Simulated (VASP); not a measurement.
# Si (P2_1/m) in VASP: further runs

Runs on Si. Level: PBE+D3(BJ). Tasks: single point.

Everything below comes from runs of VASP 6.6.1. Logs are shortened: lines on timing, memory, paths and dates and some standing lists are left out, and cuts for length are marked.

### 1 The cell of the first run

Symmetry: P2_1/m, No. 11, monoclinic system. Conventional cell: a = 2.666 Å, b = 4.506 Å, c = 2.666 Å, α = 90.00°, β = 120.00°, γ = 90.00°. Si (site symmetry m) has 12 Si at 2.59 to 2.91 Å within 3.4 Å.

### 2 Single point, PBE+D3(BJ) (atom 1 (Si) moved by (-0.150, -0.300) A along x and y)

Input file INCAR:

```
ALGO = Normal
EDIFF = 1E-7
ENCUT = 520
GGA = PE
ISIF = 2
ISMEAR = 0
IVDW = 12
LASPH = T
LCHARG = F
LREAL = F
LWAVE = F
NBANDS = 11
NELM = 100
PREC = Accurate
SIGMA = 0.15
```

Input file KPOINTS:

```
k-points
0
Gamma
  21 21 10
```

Input file POSCAR:

```
Si
1.0
    2.6655775094      0.0000000000      0.0000000000
   -1.3327887547      2.3084578389      0.0000000000
    0.0000000000      0.0000000000      4.5062692700
Si
2
Direct
    0.2120819048      0.5367097773      0.2500000000
    0.6666666667      0.3333333333      0.7500000000
```

Potentials or basis: VASP PAW PBE potentials, release 64 (Si).

On the command line:

```
$ cat potpaw_PBE.64/Si/POTCAR > POTCAR
$ mpirun -np 1 vasp_std > vasp.out
```

OUTCAR:

```text
EDIFF = 1E-7
   ENCUT = 520
   GGA = PE
   ISIF = 2
   ISMEAR = 0
   IVDW = 12
   LASPH = T
   LREAL = F
   NELM = 100
   PREC = Accurate
 IVDW          = 12

 ion  position               nearest neighbor table
   1  0.212  0.537  0.250-   2 2.59   2 2.59   2 2.74   2 2.74   2 2.91   2 2.91
   2  0.667  0.333  0.750-   1 2.59   1 2.59   1 2.74   1 2.74   1 2.91   1 2.91

  LATTYP: Found a hexagonal cell.
 ALAT       =     2.6655775094
 C/A-ratio  =     1.6905414508

  Lattice vectors:

 A1 = (   2.6655775094,   0.0000000000,   0.0000000000)
 A2 = (  -1.3327887547,   2.3084578389,   0.0000000000)
 A3 = (   0.0000000000,   0.0000000000,   4.5062692700)

Analysis of symmetry for initial positions (statically):
=====================================================================
 Subroutine PRICEL returns:
 Original cell was already a primitive cell.

 Routine SETGRP: Setting up the symmetry group for a
 hexagonal supercell.

 Subroutine GETGRP returns: Found  4 space group operations
 (whereof  1 operations were pure point group operations)
 out of a pool of 24 trial point group operations.

The static configuration has the point symmetry C_1 .
 The point group associated with its full space group is C_2h.

Analysis of symmetry for dynamics (positions and initial velocities):
=====================================================================
 Subroutine PRICEL returns:
 Original cell was already a primitive cell.

 Routine SETGRP: Setting up the symmetry group for a
 hexagonal supercell.

 Subroutine GETGRP returns: Found  4 space group operations
 (whereof  1 operations were pure point group operations)
 out of a pool of 24 trial point group operations.

The dynamic configuration has the point symmetry C_1 .
 The point group associated with its full space group is C_2h.

 Subroutine INISYM returns: Found  4 space group operations
 (whereof  1 operations are pure point group operations),
 and found     1 'primitive' translations

----------------------------------------------------------------------------------------

                                     Primitive cell

  volume of cell :      27.7288

  direct lattice vectors                    reciprocal lattice vectors
     2.665577509  0.000000000  0.000000000     0.375153225  0.216594816  0.000000000
    -1.332788755  2.308457839  0.000000000     0.000000000  0.433189631  0.000000000
     0.000000000  0.000000000  4.506269270     0.000000000  0.000000000  0.221913059

  length of vectors
     2.665577509  2.665577509  4.506269270     0.433189631  0.433189631  0.221913059

  position of ions in fractional coordinates (direct lattice)
     0.212081905  0.536709777  0.250000000
     0.666666667  0.333333333  0.750000000

  ion indices of the primitive-cell ions
   primitive index   ion index
                 1           1
                 2           2

----------------------------------------------------------------------------------------

 KPOINTS: k-points

Automatic generation of k-mesh.
 Grid dimensions read from file:
 generate k-points for:   21   21   10

 Generating k-lattice:

  Cartesian coordinates                     Fractional coordinates (reciprocal lattice)
     0.017864439  0.010314039  0.000000000     0.047619048  0.000000000  0.000000000
     0.000000000  0.020628078  0.000000000     0.000000000  0.047619048  0.000000000
     0.000000000  0.000000000  0.022191306     0.000000000  0.000000000  0.100000000

  Length of vectors
     0.020628078  0.020628078  0.022191306

  Shift w.r.t. Gamma in fractional coordinates (k-lattice)
     0.000000000  0.000000000  0.000000000

 Subroutine IBZKPT returns following result:
 ===========================================

 Found   1326 irreducible k-points:

 Following reciprocal coordinates:
            Coordinates               Weight
  0.000000  0.000000  0.000000      1.000000
  0.047619 -0.000000  0.000000      2.000000
  0.000000  0.047619  0.000000      2.000000
 -0.047619  0.047619  0.000000      2.000000
  0.095238  0.000000  0.000000      2.000000
  0.000000  0.095238  0.000000      2.000000
[... 16 lines left out ...]
  0.380952  0.000000  0.000000      2.000000
  0.000000  0.380952  0.000000      2.000000
 [... further k-points ...]
   k-points           NKPTS =   1326   k-points in BZ     NKDIM =   1326   number of bands    NBANDS=     11
   number of dos      NEDOS =    301   number of ions     NIONS =      2
   total plane-waves  NPLWV =  14400
   dimension x,y,z NGX =    20 NGY =   20 NGZ =   36
   dimension x,y,z NGXF=    40 NGYF=   40 NGZF=   72
   ions per type =               2
   NGX,Y,Z   is equivalent  to a cutoff of  12.47, 12.47, 13.28 a.u.
   NGXF,Y,Z  is equivalent  to a cutoff of  24.95, 24.95, 26.56 a.u.
 SYSTEM =  unknown system
   PREC   = accura    normal or accurate (medium, high low for compatibility)
   ISTART =      0    job   : 0-new  1-cont  2-samecut
   ICHARG =      2    charge: 1-file 2-atom 10-const
   ISPIN  =      1    spin polarized calculation?
   LNONCOLLINEAR =      F non collinear calculations
   LSORBIT =      F    spin-orbit coupling
   LASPH  =      T    aspherical Exc in radial PAW
   ENCUT  =  520.0 eV  38.22 Ry    6.18 a.u.   4.96  4.96  8.38*2*pi/ulx,y,z
   NELM   =    100;   NELMIN=  2; NELMDL= -5     # of ELM steps
   EDIFF  = 0.1E-06   stopping-criterion for ELM
   LREAL  =      F    real-space projection
   EDIFFG = 0.1E-05   stopping-criterion for IOM
   NSW    =      0    number of steps for IOM
   IBRION =     -1    ionic relax: 0-MD 1-quasi-New 2-CG
   NFREE  =      0    steps in history (QN), initial steepest desc. (CG)
   ISIF   =      2    stress and relaxation
   ISYM   =      2    0-nonsym 1-usesym 2-fastsym
   POTIM  = 0.5000    time-step for ionic-motion
   TEBEG  =    0.0;   TEEND  =   0.0 temperature during run
   PSTRESS=    0.0 pullay stress
   NELECT =       8.0000    total number of electrons
   NUPDOWN=      -1.0000    fix difference up-down
   EMIN   =  10.00;   EMAX   =-10.00  energy-range for DOS
   EFERMI =   0.00;   METHOD = LEGACY
   ISMEAR =     0;   SIGMA  =   0.15  broadening in eV -4-tet -1-fermi 0-gaus
   EFERMI_NEDOS =   21; number of points for ismear=-14 and -15
   IALGO  =     38    algorithm
   IMIX   =      4    mixing-type and parameters
     AMIX     =   0.40;   BMIX     =  1.00
     AMIX_MAG =   1.60;   BMIX_MAG =  1.00
  volume/ion in A,a.u.               =      13.86        93.56
  Fermi-wavevector in a.u.,A,eV,Ry     =   1.081753  2.044216 15.921389  1.170189
  Thomas-Fermi vector in A             =   2.217777
   LORBIT       =      0    0 simple, 1 ext, 2 COOP (PROOUT), +10 PAW based schemes
   GGA     = PE    functional components
   LHFCALC =     F    Hartree Fock is set to
   AEXX    =    0.0000 exact exchange contribution
   IVDW    =    12    specifies the selected vdW correction
   LEPSILON=     F    determine dielectric tensor
   LRPA    =     F    only Hartree local field effects (RPA)
 non-spin polarized calculation
 Gauss-broadening in eV      SIGMA  =   0.15
  energy-cutoff  :      520.00
  volume of cell :       27.73
 maximum number of plane-waves:       771
   NGX =  9   NGY =  9   NGZ = 17

 number of electron       8.0000001 magnetization

 Free energy of the ion-electron system (eV)
  ---------------------------------------------------
  ext. energy  EPLUGINS =         0.00000000
  ---------------------------------------------------
  free energy    TOTEN  =        -9.85187970 eV

  energy without entropy =       -9.84255890  energy(sigma->0) =       -9.84721930

 E-fermi :  10.7029     XC(G=0): -11.3627

 val. band max:       10.7028558609   @ k =  -0.4762  -0.1905   0.5000
 cond. band min:      10.7034961255   @ k =  -0.4286  -0.2381  -0.1000
 fundamental gap:      0.0006402646
 Fermi energy:        10.7029015118

 k-point     1 :       0.0000    0.0000    0.0000
  band No.  band energies     occupation
      1      -4.1210      2.00000
      2       2.5054      2.00000
      3       3.3435      2.00000
      4      19.4084      0.00000
      5      20.2675      0.00000
      6      20.6282      0.00000
      7      21.6326      0.00000
      8      21.6926      0.00000
      9      21.8952      0.00000
     10      22.8132      0.00000
     11      24.9527      0.00000

 k-point     2 :       0.0476   -0.0000    0.0000
  band No.  band energies     occupation
      1      -4.0591      2.00000
      2       2.5664      2.00000
      3       3.4021      2.00000
      4      18.5634      0.00000
      5      19.4209      0.00000
      6      20.7510      0.00000
      7      21.4983      0.00000
      8      21.6514      0.00000
      9      22.6905      0.00000
     10      23.2108      0.00000
     11      23.9975      0.00000

 k-point     3 :       0.0000    0.0476    0.0000
  band No.  band energies     occupation
      1      -4.0593      2.00000
      2       2.5664      2.00000
      3       3.4013      2.00000
      4      18.6387      0.00000
      5      19.1556      0.00000
      6      20.9547      0.00000
      7      21.6996      0.00000
      8      21.9386      0.00000
      9      22.3873      0.00000
     10      22.8616      0.00000
     11      24.3266      0.00000

 k-point     4 :      -0.0476    0.0476    0.0000
  band No.  band energies     occupation
      1      -4.0592      2.00000
      2       2.5664      2.00000
      3       3.4018      2.00000
      4      18.5237      0.00000
      5      19.5457      0.00000
      6      20.5224      0.00000
      7      21.6402      0.00000
      8      21.6668      0.00000
      9      22.7047      0.00000
     10      23.1737      0.00000
     11      24.1336      0.00000

 k-point     5 :       0.0952    0.0000    0.0000
  band No.  band energies     occupation
      1      -3.8734      2.00000
      2       2.7492      2.00000
      3       3.5777      2.00000
      4      16.8393      0.00000
      5      18.4697      0.00000
      6      19.9794      0.00000
      7      21.4292      0.00000
      8      22.0844      0.00000
      9      22.3392      0.00000
     10      23.4118      0.00000
     11      23.9953      0.00000
[... 211 lines left out ...]
 k-point    21 :       0.0000    0.3333    0.0000
  band No.  band energies     occupation
      1      -1.1249      2.00000
      2       5.4470      2.00000
      3       6.1231      2.00000
      4       7.7070      2.00000
      5      13.9174      0.00000
      6      15.1542      0.00000
      7      15.2031      0.00000
      8      17.3378      0.00000
      9      20.5019      0.00000
     10      22.6911      0.00000
     11      22.9357      0.00000

 k-point    22 :      -0.3333    0.3333    0.0000
  band No.  band energies     occupation
      1      -1.1135      2.00000
      2       5.4398      2.00000
      3       6.1790      2.00000
      4       7.7140      2.00000
      5      13.9008      0.00000
      6      14.7949      0.00000
      7      15.3515      0.00000
      8      16.8036      0.00000
      9      21.0415      0.00000
     10      23.0241      0.00000
     11      23.1895      0.00000

 k-point    23 :       0.3810    0.0000    0.0000
  band No.  band energies     occupation
      1      -0.1948      2.00000
      2       5.9286      2.00000
      3       6.5331      2.00000
      4       7.0805      2.00000
      5      12.3960      0.00000
      6      13.1134      0.00000
      7      14.9294      0.00000
      8      16.7183      0.00000
      9      20.2392      0.00000
     10      22.6139      0.00000
     11      23.2421      0.00000

 k-point    24 :       0.0000    0.3810    0.0000
  band No.  band energies     occupation
      1      -0.2224      2.00000
      2       6.0459      2.00000
      3       6.4234      2.00000
      4       6.9285      2.00000
      5      12.4313      0.00000
      6      13.7217      0.00000
      7      14.8351      0.00000
      8      17.0003      0.00000
      9      20.2102      0.00000
     10      22.3617      0.00000
     11      22.9492      0.00000

 [... further k-points ...]

------------------------ aborting loop because EDIFF is reached ----------------------------------------

 Edisp (eV)   -0.89587

 E8    (eV) :    -0.3663

  FORCE on cell =-STRESS in cart. coord.  units (eV):
  Direction    XX          YY          ZZ          XY          YZ          ZX
  --------------------------------------------------------------------------------------
  -------------------------------------------------------------------------------------
  Total      -0.41515    -0.32322    -0.00640     0.00436     0.00000     0.00000
  in kB     -23.98726   -18.67596    -0.36982     0.25210     0.00000     0.00000
  external pressure =      -14.34 kB  Pullay stress =        0.00 kB

 VOLUME and BASIS-vectors are now :
 -----------------------------------------------------------------------------
  energy-cutoff  :      520.00
  volume of cell :       27.73
      direct lattice vectors                 reciprocal lattice vectors
     2.665577509  0.000000000  0.000000000     0.375153225  0.216594816  0.000000000
    -1.332788755  2.308457839  0.000000000     0.000000000  0.433189631  0.000000000
     0.000000000  0.000000000  4.506269270     0.000000000  0.000000000  0.221913059

 POSITION                                       TOTAL-FORCE (eV/Angst)
 -----------------------------------------------------------------------------------
     -0.15000      1.23897      1.12657        -0.133001     -0.080015      0.000000
      1.33279      0.76949      3.37970         0.133001      0.080015      0.000000
 -----------------------------------------------------------------------------------
    total drift:                                0.000000     -0.000000     -0.000000

  FREE ENERGIE OF THE ION-ELECTRON SYSTEM (eV)
  ---------------------------------------------------
  free  energy   TOTEN  =       -10.7477488722 eV

  energy  without entropy=      -10.7384280752  energy(sigma->0) =      -10.74308847
```

Run time: 5.7 min. Hardware: 1 thread of Intel Xeon 8259CL, shared host; peak memory 0.41 GiB.

What came out:

```yaml
Free_energy: -10.7477 eV
Pressure: -1.4 GPa
Largest_force: 0.155 eV/Å
Band_gap_on_the_k_mesh: zero (bands 4 and 5 overlap by 12.40 eV)
Dispersion_energy_per_atom: -0.448 eV
```

Forces in eV/Å, atoms in the order of the input:
```
Si  -0.133 -0.080  0.000
Si   0.133  0.080  0.000
```

Caveat: the cell differs from its parent crystal (atom 1 (Si) moved by (-0.150, -0.300) A along x and y).

[end of part 1 of 2]
